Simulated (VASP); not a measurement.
# Sn2O2F in VASP: single point with PBE+D3(BJ)

Aim: the single point of Sn2O2F with PBE+D3(BJ).

All numbers are computed with VASP 6.6.1; they aren't measurements. Logs are shortened: lines on timing, memory, paths and dates and some standing lists are left out, and cuts for length are marked.

## 1. The cell of the first run

The cell holds a slab with vacuum, 5 atoms: a = 3.820 Å, b = 3.820 Å, c = 17.863 Å, α = 90.00°, β = 90.00°, γ = 90.00°.

## 2. Single point, PBE+D3(BJ), collinear spin

INCAR

```
SYSTEM = Sn2O2F
ALGO = Normal
DIPOL = 0.5 0.5 0.319
EDIFF = 1E-6
ENCUT = 520
GGA = PE
GGA_COMPAT = .False.
IDIPOL = 3
ISIF = 2
ISMEAR = 0
ISPIN = 2
IVDW = 12
LASPH = .True.
LCHARG = .True.
LDIPOL = .True.
LELF = .True.
LORBIT = 11
LREAL = .False.
LVACPOTAV = .True.
LVHAR = .True.
LWAVE = .False.
MAGMOM = 0 0 0 0 1
NBANDS = 36
NELM = 200
NELMDL = -8
PREC = Accurate
SIGMA = 0.05
```

KPOINTS

```
k-points
0
Gamma
  7 7 1
  0 0 0
```

POSCAR

```
Sn2O2F
1.0
    3.8201527101      0.0002954416      0.0000000000
   -0.0003145269      3.8201527086      0.0000000000
    0.0000000000      0.0000000000     17.8630375887
Sn O F
2 2 1
Direct
    0.9999452874      0.9999452874      0.2239260809
    0.4999452874      0.4999452874      0.3562125174
    0.9999461031      0.4999461031      0.2900692992
    0.4999461031      0.9999461031      0.2900692992
    0.6249452874      0.8749452874      0.4329736564
```

Potentials or basis: VASP PAW PBE potentials, release 64 (Sn_d, O, F).

Command:

```console
> cat potpaw_PBE.64/Sn_d/POTCAR potpaw_PBE.64/O/POTCAR potpaw_PBE.64/F/POTCAR > POTCAR
> mpirun -np 1 vasp_std > vasp.out
```

OUTCAR:

```text
SYSTEM = Sn2O2F
   EDIFF = 1E-6
   ENCUT = 520
   GGA = PE
   ISIF = 2
   ISMEAR = 0
   ISPIN = 2
   IVDW = 12
   LASPH = .True.
   LORBIT = 11
   LREAL = .False.
   NELM = 200
   NELMDL = -8
   PREC = Accurate
 IVDW          = 12

 ion  position               nearest neighbor table
   1  1.000  1.000  0.224-   4 2.25   3 2.25   4 2.25   3 2.25   2 3.59   2 3.59   2 3.59   2 3.59

   2  0.500  0.500  0.356-   5 2.04   3 2.25   4 2.25   3 2.25   4 2.25   5 2.79   1 3.59   1 3.59
                             1 3.59   1 3.59
   3  1.000  0.500  0.290-   2 2.25   1 2.25   2 2.25   1 2.25
   4  0.500  1.000  0.290-   2 2.25   1 2.25   2 2.25   1 2.25
   5  0.625  0.875  0.433-   2 2.04   2 2.79

  LATTYP: Found a simple tetragonal cell.
 ALAT       =     3.8201527215
 C/A-ratio  =     4.6760009065

  Lattice vectors:

 A1 = (   3.8201527101,   0.0002954416,   0.0000000000)
 A2 = (  -0.0003145269,   3.8201527086,   0.0000000000)
 A3 = (   0.0000000000,   0.0000000000,  17.8630375887)

Analysis of symmetry for initial positions (statically):
=====================================================================
 Subroutine PRICEL returns:
 Original cell was already a primitive cell.

 Routine SETGRP: Setting up the symmetry group for a
 simple tetragonal supercell.

 Subroutine GETGRP returns: Found  1 space group operations
 (whereof  1 operations were pure point group operations)
 out of a pool of 16 trial point group operations.

The static configuration has the point symmetry C_1 .

Analysis of symmetry for dynamics (positions and initial velocities):
=====================================================================
 Subroutine PRICEL returns:
 Original cell was already a primitive cell.

 Routine SETGRP: Setting up the symmetry group for a
 simple tetragonal supercell.

 Subroutine GETGRP returns: Found  1 space group operations
 (whereof  1 operations were pure point group operations)
 out of a pool of 16 trial point group operations.

The dynamic configuration has the point symmetry C_1 .

Analysis of structural, dynamic, and magnetic symmetry:
=====================================================================
 Subroutine PRICEL returns:
 Original cell was already a primitive cell.

 Routine SETGRP: Setting up the symmetry group for a
 simple tetragonal supercell.

 Subroutine GETGRP returns: Found  1 space group operations
 (whereof  1 operations were pure point group operations)
 out of a pool of 16 trial point group operations.

The overall configuration has the point symmetry C_1 .

 Subroutine INISYM returns: Found  1 space group operations
 (whereof  1 operations are pure point group operations),
 and found     1 'primitive' translations

----------------------------------------------------------------------------------------

                                     Primitive cell

  volume of cell :     260.6854

  direct lattice vectors                    reciprocal lattice vectors
     3.820152710  0.000295442  0.000000000     0.261769638  0.000021552  0.000000000
    -0.000314527  3.820152709  0.000000000    -0.000020245  0.261769639  0.000000000
     0.000000000  0.000000000 17.863037589     0.000000000  0.000000000  0.055981520

  length of vectors
     3.820152722  3.820152722 17.863037589     0.261769639  0.261769639  0.055981520

  position of ions in fractional coordinates (direct lattice)
     0.999945287  0.999945287  0.223926081
     0.499945287  0.499945287  0.356212517
     0.999946103  0.499946103  0.290069299
     0.499946103  0.999946103  0.290069299
     0.624945287  0.874945287  0.432973656

  ion indices of the primitive-cell ions
   primitive index   ion index
                 1           1
                 2           2
                 3           3
                 4           4
                 5           5

----------------------------------------------------------------------------------------

 KPOINTS: k-points
[... 27 lines left out ...]
  0.000000  0.142857  0.000000      2.000000
  0.285714 -0.000000  0.000000      2.000000
  0.000000  0.285714  0.000000      2.000000
  0.428571 -0.000000  0.000000      2.000000
[... 16 lines left out ...]
  0.285714  0.428571  0.000000      2.000000
  0.428571  0.428571  0.000000      2.000000
   k-points           NKPTS =     25   k-points in BZ     NKDIM =     25   number of bands    NBANDS=     36
   number of dos      NEDOS =    301   number of ions     NIONS =      5
   total plane-waves  NPLWV = 109760
   dimension x,y,z NGX =    28 NGY =   28 NGZ =  140
   dimension x,y,z NGXF=    56 NGYF=   56 NGZF=  280
   ions per type =               2   2   1
   NGX,Y,Z   is equivalent  to a cutoff of  12.19, 12.19, 13.03 a.u.
   NGXF,Y,Z  is equivalent  to a cutoff of  24.37, 24.37, 26.06 a.u.
 SYSTEM =  Sn2O2F
   PREC   = accura    normal or accurate (medium, high low for compatibility)
   ISTART =      0    job   : 0-new  1-cont  2-samecut
   ICHARG =      2    charge: 1-file 2-atom 10-const
   ISPIN  =      2    spin polarized calculation?
   LNONCOLLINEAR =      F non collinear calculations
   LSORBIT =      F    spin-orbit coupling
   LASPH  =      T    aspherical Exc in radial PAW
   ENCUT  =  520.0 eV  38.22 Ry    6.18 a.u.   7.10  7.10 33.21*2*pi/ulx,y,z
   NELM   =    200;   NELMIN=  2; NELMDL= -8     # of ELM steps
   EDIFF  = 0.1E-05   stopping-criterion for ELM
   LREAL  =      F    real-space projection
   EDIFFG = 0.1E-04   stopping-criterion for IOM
   NSW    =      0    number of steps for IOM
   IBRION =     -1    ionic relax: 0-MD 1-quasi-New 2-CG
   NFREE  =      0    steps in history (QN), initial steepest desc. (CG)
   ISIF   =      2    stress and relaxation
   ISYM   =      2    0-nonsym 1-usesym 2-fastsym
   POTIM  = 0.5000    time-step for ionic-motion
   TEBEG  =    0.0;   TEEND  =   0.0 temperature during run
   PSTRESS=    0.0 pullay stress
   NELECT =      47.0000    total number of electrons
   NUPDOWN=      -1.0000    fix difference up-down
   EMIN   =  10.00;   EMAX   =-10.00  energy-range for DOS
   EFERMI =   0.00;   METHOD = LEGACY
   ISMEAR =     0;   SIGMA  =   0.05  broadening in eV -4-tet -1-fermi 0-gaus
   EFERMI_NEDOS =   21; number of points for ismear=-14 and -15
   IALGO  =     38    algorithm
   IMIX   =      4    mixing-type and parameters
     AMIX     =   0.40;   BMIX     =  1.00
     AMIX_MAG =   1.60;   BMIX_MAG =  1.00
  volume/ion in A,a.u.               =      52.14       351.84
  Fermi-wavevector in a.u.,A,eV,Ry     =   0.924844  1.747702 11.637561  0.855337
  Thomas-Fermi vector in A             =   2.050634
   LORBIT       =     11    0 simple, 1 ext, 2 COOP (PROOUT), +10 PAW based schemes
   GGA     = PE    functional components
   LHFCALC =     F    Hartree Fock is set to
   AEXX    =    0.0000 exact exchange contribution
   IVDW    =    12    specifies the selected vdW correction
   LEPSILON=     F    determine dielectric tensor
   LRPA    =     F    only Hartree local field effects (RPA)
 spin polarized calculation
 Gauss-broadening in eV      SIGMA  =   0.05
  energy-cutoff  :      520.00
  volume of cell :      260.69
 maximum number of plane-waves:      7046
   NGX = 15   NGY = 15   NGZ = 67

 number of electron      46.9999984 magnetization       0.3172369

 dipolmoment           0.000000      0.000000      0.179115 electrons x Angstroem

 Free energy of the ion-electron system (eV)
  ---------------------------------------------------
  ext. energy  EPLUGINS =         0.00000000
  ---------------------------------------------------
  free energy    TOTEN  =       -26.28976389 eV

  energy without entropy =      -26.28711597  energy(sigma->0) =      -26.28843993

 E-fermi :  -1.7613     XC(G=0):  -3.8012

 val. band max:       -1.7975065589   @ k =   0.4286  -0.0000   0.0000
 cond. band min:      -1.7588172792   @ k =   0.4286   0.2857   0.0000
 fundamental gap:      0.0386892797
 Fermi energy:        -1.7612890933

 spin component 1

 k-point     1 :       0.0000    0.0000    0.0000
  band No.  band energies     occupation
      1     -25.0728      1.00000
      2     -23.7215      1.00000
      3     -23.5134      1.00000
      4     -23.4726      1.00000
      5     -23.4157      1.00000
      6     -23.3378      1.00000
[... 901 lines left out ...]
     34       6.9631      0.00000
     35       7.3692      0.00000

 [... further k-points ...]

 spin component 2

 k-point     1 :       0.0000    0.0000    0.0000
  band No.  band energies     occupation
      1     -24.9892      1.00000
      2     -23.6889      1.00000
      3     -23.4720      1.00000
      4     -23.4353      1.00000
      5     -23.3784      1.00000
      6     -23.3250      1.00000
[... 901 lines left out ...]
     34       6.9756      0.00000
     35       7.3791      0.00000

 [... further k-points ...]

 [bands above 35 left out]

------------------------ aborting loop because EDIFF is reached ----------------------------------------

 Edisp (eV)   -0.62440

 E8    (eV) :    -0.2726

  FORCE on cell =-STRESS in cart. coord.  units (eV):
  Direction    XX          YY          ZZ          XY          YZ          ZX
  --------------------------------------------------------------------------------------
  -------------------------------------------------------------------------------------
  Total       0.27603    -0.05504    -0.01384     0.10587     0.94879     0.47063
  in kB       1.69650    -0.33828    -0.08504     0.65068     5.83127     2.89249
  external pressure =        0.42 kB  Pullay stress =        0.00 kB

 VOLUME and BASIS-vectors are now :
 -----------------------------------------------------------------------------
  energy-cutoff  :      520.00
  volume of cell :      260.69
      direct lattice vectors                 reciprocal lattice vectors
     3.820152710  0.000295442  0.000000000     0.261769638  0.000021552  0.000000000
    -0.000314527  3.820152709  0.000000000    -0.000020245  0.261769639  0.000000000
     0.000000000  0.000000000 17.863037589     0.000000000  0.000000000  0.055981520

 POSITION                                       TOTAL-FORCE (eV/Angst)
 -----------------------------------------------------------------------------------
      3.81963      3.82024      4.00000         0.014775      0.009926     -0.005171
      1.90971      1.91002      6.36304         0.231892     -0.187333     -0.127428
      3.81979      1.91017      5.18152        -0.217889      0.086594      0.426204
      1.90956      3.82009      5.18152        -0.112716     -0.371998     -0.385219
      2.38711      3.34261      7.73422         0.083939      0.462811      0.091614
 -----------------------------------------------------------------------------------
    total drift:                               -0.000039     -0.000000      0.000467

  FREE ENERGIE OF THE ION-ELECTRON SYSTEM (eV)
  ---------------------------------------------------
  free  energy   TOTEN  =       -26.9141652634 eV

  energy  without entropy=      -26.9115173472  energy(sigma->0) =      -26.91284131

 vacuum level on the upper side and lower side of the slab         4.619         2.398

 total charge

# of ion       s       p       d       tot
------------------------------------------
    1        1.278   0.766  10.055  12.098
    2        1.138   0.751  10.133  12.023
    3        1.581   3.419   0.000   5.000
    4        1.582   3.418   0.000   5.000
    5        1.752   4.281   0.000   6.033
--------------------------------------------------
tot          7.331  12.635  20.188  40.154

 magnetization (x)

# of ion       s       p       d       tot
------------------------------------------
    1        0.003   0.002   0.001   0.006
    2        0.086   0.023   0.004   0.112
    3        0.002   0.042   0.000   0.044
    4        0.002   0.041   0.000   0.043
    5        0.002   0.047   0.000   0.049
--------------------------------------------------
tot          0.095   0.156   0.004   0.254
```

Wall time 23 min (1 thread of Intel Xeon 8259CL, shared host); peak memory 0.62 GiB.

What came out:

```yaml
Free_energy: -26.9142 eV
Largest_force: 0.547 eV/Å
Net_moment: 0.32 μB per cell
Site_moments: Sn +0.01, +0.11; O +0.04; F +0.05 μB
Valence_electrons_inside_the_program's_atomic_spheres: Sn 12.10, 12.02; O 5.00; F 6.03
Dispersion_energy_per_atom: -0.125 eV
```

Forces on the atoms (eV/Å):
```
Sn   0.015  0.010 -0.005
Sn   0.232 -0.187 -0.127
O   -0.218  0.087  0.426
O   -0.113 -0.372 -0.385
F    0.084  0.463  0.092
```

Caveat: spin-orbit coupling is left out, which moves the levels of the heavy elements.
